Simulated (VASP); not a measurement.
# Ta2O5 (Pmm2) in VASP: further runs

Runs on Ta2O5. Level: r2SCAN. Tasks: single point.

All numbers are computed with VASP 6.6.1; they aren't measurements. Logs are shortened: lines on timing, memory, paths and dates and some standing lists are left out, and cuts for length are marked.

### 1 The cell of the first run

Symmetry: Pmm2, No. 25, orthorhombic system. Conventional cell: a = 3.666 Å, b = 3.857 Å, c = 14.412 Å, α = 90.00°, β = 90.00°, γ = 90.00°. Ta (site symmetry mm2) has 4 O at 1.93 to 2.17 Å within 2.6 Å. Within 2.6 Å of Ta (site symmetry mm2) lie 6 O at 1.93 to 2.17 Å. Within 2.4 Å of Ta (site symmetry mm2) lie 6 O at 1.83 to 2.07 Å. Ta (site symmetry mm2) has 6 O at 1.83 to 2.07 Å within 2.4 Å. Within 2.6 Å of O (site symmetry mm2) lie 2 Ta at 1.93 Å. Within 2.6 Å of O (site symmetry mm2) lie 2 Ta at 1.93 Å. Within 3.0 Å of O (site symmetry mm2) lie 3 Ta at 2.07 to 2.17 Å and 8 O at 2.76 to 2.90 Å. O (site symmetry mm2) has 3 Ta at 2.07 to 2.17 Å and 9 O at 2.32 to 2.90 Å within 3.0 Å.

### 2 Single point, r2SCAN (the distance across one plane changed)

File POSCAR:

```
Ta2O5
1.0
   -3.6656528721      0.0000000000      0.0000000000
    0.0000000000     -3.8573466781      0.0000000000
    0.0000000000      0.0000000000     14.4123754614
Ta O
4 10
Direct
    0.5000000000      0.0000000000      0.0402269327
    0.5000000000      0.0000000000      0.4881883217
    0.0000000000      0.0000000000      0.7121690163
    0.0000000000      0.0000000000      0.2642076272
    0.5000000000      0.5000000000      0.0402269327
    0.5000000000      0.5000000000      0.4881883217
    0.0000000000      0.0000000000      0.1207108822
    0.0000000000      0.0000000000      0.5686722712
    0.0000000000      0.5000000000      0.7121690163
    0.0000000000      0.5000000000      0.2642076272
    0.5000000000      0.0000000000      0.7121690163
    0.5000000000      0.0000000000      0.2642076272
    0.0000000000      0.0000000000      0.8556657613
    0.0000000000      0.0000000000      0.4077043723
```

File INCAR.step1:

```
SYSTEM = Ta2O5
PREC     = Accurate       ! precision mode
ENCUT    = 520            ! plane-wave cutoff, eV
ISMEAR   = 0              ! smearing method
SIGMA    = 0.05           ! smearing width, eV
LREAL    = .False.        ! projectors in reciprocal space
LASPH    = .True.         ! aspherical terms in the spheres
NELM     = 60             ! most SCF steps
NBANDS   = 65             ! bands
GGA      = PE             ! functional
ALGO     = Normal         ! electronic algorithm
EDIFF    = 1E-4           ! SCF threshold, eV
LWAVE    = .True.         ! write WAVECAR
LCHARG   = .False.        ! write CHGCAR
```

File INCAR.step2:

```
SYSTEM = Ta2O5
PREC     = Accurate       ! precision mode
ENCUT    = 520            ! plane-wave cutoff, eV
EDIFF    = 1E-6           ! SCF threshold, eV
ISMEAR   = 0              ! smearing method
SIGMA    = 0.05           ! smearing width, eV
LREAL    = .False.        ! projectors in reciprocal space
LASPH    = .True.         ! aspherical terms in the spheres
NELM     = 60             ! most SCF steps
ALGO     = Normal         ! electronic algorithm
ISIF     = 2              ! what is computed and relaxed
LWAVE    = .False.        ! write WAVECAR
LCHARG   = .True.         ! write CHGCAR
METAGGA  = R2SCAN         ! meta-GGA
LMIXTAU  = .True.       
LELF     = .True.         ! ELF
LVHAR    = .True.       
NBANDS   = 65             ! bands
ISTART   = 1
```

File KPOINTS:

```
regular mesh
0
Gamma
  7 7 2
  0 0 0
```

Potentials or basis: VASP PAW PBE potentials, release 64 (Ta_pv, O).

The run is started by

```bash
> cat potpaw_PBE.64/Ta_pv/POTCAR potpaw_PBE.64/O/POTCAR > POTCAR
> cp INCAR.step1 INCAR
> mpirun -np 1 vasp_std > vasp.out
> cp INCAR.step2 INCAR
> mpirun -np 1 vasp_std > vasp.out
```

OUTCAR:

```text
SYSTEM = Ta2O5
   PREC = Accurate
   ENCUT = 520
   EDIFF = 1E-6
   ISMEAR = 0
   LREAL = .False.
   LASPH = .True.
   NELM = 60
   ISIF = 2
   METAGGA = R2SCAN
   ISTART = 1

 ion  position               nearest neighbor table
   1  0.500  0.000  0.040-   5 1.93   5 1.93   7 2.17   7 2.17
   2  0.500  0.000  0.488-   6 1.93   6 1.93  14 2.17  14 2.17   8 2.17   8 2.17
   3  0.000  0.000  0.712-  11 1.83  11 1.83   9 1.93   9 1.93  13 2.07   8 2.07
   4  0.000  0.000  0.264-  12 1.83  12 1.83  10 1.93  10 1.93   7 2.07  14 2.07
   5  0.500  0.500  0.040-   1 1.93   1 1.93
   6  0.500  0.500  0.488-   2 1.93   2 1.93
   7  0.000  0.000  0.121-   4 2.07   1 2.17   1 2.17
   8  0.000  0.000  0.569-   3 2.07   2 2.17   2 2.17
   9  0.000  0.500  0.712-   3 1.93   3 1.93
  10  0.000  0.500  0.264-   4 1.93   4 1.93
  11  0.500  0.000  0.712-   3 1.83   3 1.83
  12  0.500  0.000  0.264-   4 1.83   4 1.83
  13  0.000  0.000  0.856-   3 2.07
  14  0.000  0.000  0.408-   4 2.07   2 2.17   2 2.17

  LATTYP: Found a simple orthorhombic cell.
 ALAT       =     3.6656528721
 B/A-ratio  =     1.0522945878
 C/A-ratio  =     3.9317349362

  Lattice vectors:

 A1 = (  -3.6656528721,   0.0000000000,   0.0000000000)
 A2 = (   0.0000000000,  -3.8573466781,   0.0000000000)
 A3 = (   0.0000000000,   0.0000000000,  14.4123754614)

Analysis of symmetry for initial positions (statically):
=====================================================================
 Subroutine PRICEL returns:
 Original cell was already a primitive cell.

 Routine SETGRP: Setting up the symmetry group for a
 simple orthorhombic supercell.

 Subroutine GETGRP returns: Found  4 space group operations
 (whereof  4 operations were pure point group operations)
 out of a pool of  8 trial point group operations.

The static configuration has the point symmetry C_2v.

Analysis of symmetry for dynamics (positions and initial velocities):
=====================================================================
 Subroutine PRICEL returns:
 Original cell was already a primitive cell.

 Routine SETGRP: Setting up the symmetry group for a
 simple orthorhombic supercell.

 Subroutine GETGRP returns: Found  4 space group operations
 (whereof  4 operations were pure point group operations)
 out of a pool of  8 trial point group operations.

The dynamic configuration has the point symmetry C_2v.

[... 135 lines left out ...]
   EMIN   =  10.00;   EMAX   =-10.00  energy-range for DOS
   EFERMI =   0.00;   METHOD = LEGACY
   ISMEAR =     0;   SIGMA  =   0.05  broadening in eV -4-tet -1-fermi 0-gaus
   EFERMI_NEDOS =   21; number of points for ismear=-14 and -15
   IALGO  =     38    algorithm
   IMIX   =      4    mixing-type and parameters
     AMIX     =   0.40;   BMIX     =  1.00
     AMIX_MAG =   1.60;   BMIX_MAG =  1.00
  volume/ion in A,a.u.               =      14.56        98.23
  Fermi-wavevector in a.u.,A,eV,Ry     =   1.308260  2.472253 23.286975  1.711544
  Thomas-Fermi vector in A             =   2.438939
   LORBIT       =      0    0 simple, 1 ext, 2 COOP (PROOUT), +10 PAW based schemes
   METAGGA = R2SCAN    functional components
   LHFCALC =     F    Hartree Fock is set to
   AEXX    =    0.0000 exact exchange contribution
   IVDW    =     0    specifies the selected vdW correction
   LEPSILON=     F    determine dielectric tensor
   LRPA    =     F    only Hartree local field effects (RPA)
 non-spin polarized calculation
 Gauss-broadening in eV      SIGMA  =   0.05
  energy-cutoff  :      520.00
  volume of cell :      203.79
 maximum number of plane-waves:      5518
 NGX is ok and might be reduce to    28
   NGX = 13   NGY = 15   NGZ = 53

 number of electron     104.0000017 magnetization

 Free energy of the ion-electron system (eV)
  ---------------------------------------------------
  ext. energy  EPLUGINS =         0.00000000
  ---------------------------------------------------
  free energy    TOTEN  =      -287.28053727 eV

  energy without entropy =     -287.27584035  energy(sigma->0) =     -287.27818881

 E-fermi :   1.5436     XC(G=0): -10.4340

 val. band max:        1.5236889160   @ k =   0.1429   0.0000   0.5000
 cond. band min:       1.6707873524   @ k =   0.1429   0.0000   0.5000
 fundamental gap:      0.1470984363
 Fermi energy:         1.5436161790

 k-point     1 :       0.0000    0.0000    0.0000
  band No.  band energies     occupation
      1     -37.0902      2.00000
      2     -37.0690      2.00000
      3     -36.9443      2.00000
      4     -36.7577      2.00000
      5     -36.4613      2.00000
      6     -36.3304      2.00000
[... 1597 lines left out ...]
     63       6.3723      0.00000
     64       6.9298      0.00000

 [... further k-points ...]

 [bands above 64 left out]

------------------------ aborting loop because EDIFF is reached ----------------------------------------

  FORCE on cell =-STRESS in cart. coord.  units (eV):
  Direction    XX          YY          ZZ          XY          YZ          ZX
  --------------------------------------------------------------------------------------
  -------------------------------------------------------------------------------------
  Total        8.0440581      1.6178408    -15.1096260      0.0000000      0.0000000      0.0000000
  in kB       63.2426711     12.7195218   -118.7924172      0.0000000      0.0000000      0.0000000
  external PRESSURE =     -14.2767414 kB  Pullay stress =       0.0000000 kB

 VOLUME and BASIS-vectors are now :
 -----------------------------------------------------------------------------
  energy-cutoff  :      520.00
  volume of cell :      203.79
      direct lattice vectors                 reciprocal lattice vectors
    -3.665652872  0.000000000  0.000000000    -0.272802700  0.000000000  0.000000000
     0.000000000 -3.857346678  0.000000000     0.000000000 -0.259245560  0.000000000
     0.000000000  0.000000000 14.412375461     0.000000000  0.000000000  0.069384815

 POSITION                                       TOTAL-FORCE (eV/Angst)
 -----------------------------------------------------------------------------------
     -1.83283      0.00000      0.57977         0.000000      0.000000      0.481491
     -1.83283      0.00000      7.03595         0.000000      0.000000      1.305845
      0.00000      0.00000     10.26405         0.000000      0.000000      3.598271
      0.00000      0.00000      3.80786         0.000000      0.000000      1.819867
     -1.83283     -1.92867      0.57977         0.000000      0.000000     -0.415664
     -1.83283     -1.92867      7.03595         0.000000      0.000000     -0.232964
      0.00000      0.00000      1.73973         0.000000      0.000000     -4.128533
      0.00000      0.00000      8.19592         0.000000      0.000000     -0.942230
      0.00000     -1.92867     10.26405         0.000000      0.000000     -0.601353
      0.00000     -1.92867      3.80786         0.000000      0.000000     -0.329413
     -1.83283      0.00000     10.26405         0.000000      0.000000     -1.013897
     -1.83283      0.00000      3.80786         0.000000      0.000000     -0.280549
      0.00000      0.00000     12.33218         0.000000      0.000000      1.722672
      0.00000      0.00000      5.87599         0.000000      0.000000     -0.983542
 -----------------------------------------------------------------------------------
    total drift:                               -0.000000      0.000000      0.011982

  FREE ENERGIE OF THE ION-ELECTRON SYSTEM (eV)
  ---------------------------------------------------
  free  energy   TOTEN  =      -287.2805372733 eV

  energy  without entropy=     -287.2758403479  energy(sigma->0) =     -287.27818881
```

OUTCAR.step1:

```text
SYSTEM = Ta2O5
   PREC = Accurate
   ENCUT = 520
   ISMEAR = 0
   LREAL = .False.
   LASPH = .True.
[... 1881 lines left out ...]
     -1.83283      0.00000      3.80786         0.000000      0.000000     -0.265114
      0.00000      0.00000     12.33218         0.000000      0.000000      1.560206
      0.00000      0.00000      5.87599         0.000000      0.000000     -0.842119
 -----------------------------------------------------------------------------------
    total drift:                               -0.000000      0.000000      0.026640

  FREE ENERGIE OF THE ION-ELECTRON SYSTEM (eV)
  ---------------------------------------------------
  free  energy   TOTEN  =      -127.5245745801 eV

  energy  without entropy=     -127.5194714666  energy(sigma->0) =     -127.52202302
```

Run time: 26 min. Hardware: 1 thread of Intel Xeon 6975P-C (Granite Rapids), shared host; peak memory 0.51 GiB.

What came out:

```
Free energy            : -287.2805 eV
Pressure               : -1.4 GPa
Largest force          : 4.129 eV/Å
Band gap on the k mesh : zero (bands 52 and 53 overlap by 0.27 eV)
```

Forces on the atoms (eV/Å):
```
Ta   0.000  0.000  0.481
Ta   0.000  0.000  1.306
Ta   0.000  0.000  3.598
Ta   0.000  0.000  1.820
O    0.000  0.000 -0.416
O    0.000  0.000 -0.233
O    0.000  0.000 -4.129
O    0.000  0.000 -0.942
O    0.000  0.000 -0.601
O    0.000  0.000 -0.329
O    0.000  0.000 -1.014
O    0.000  0.000 -0.281
O    0.000  0.000  1.723
O    0.000  0.000 -0.984
```

Levels at points of the mesh, in eV from the Fermi level:
```csv
k point,band 48,band 49,band 50,band 51,band 52,band 53,band 54,band 55,band 56,band 57
"(0.00, 0.00, 0.00)",-1.03,-0.79,-0.68,-0.51,-0.46,0.14,0.20,0.34,0.84,0.94
"(0.00, 0.00, 0.50)",-1.04,-0.79,-0.69,-0.51,-0.46,0.14,0.15,0.34,0.85,0.94
```

Caveat: the cell differs from its parent crystal (the distance across one plane changed); the stress differs along the axes, from -12 to 6 GPa; the PAW data sets were made with another functional, which shifts forces and pressure a little; spin-orbit coupling is left out, which moves the levels of the heavy elements.

[end of part 1 of 2]

The gap in the log of VASP goes by the Fermi energy; the results here count the filled bands.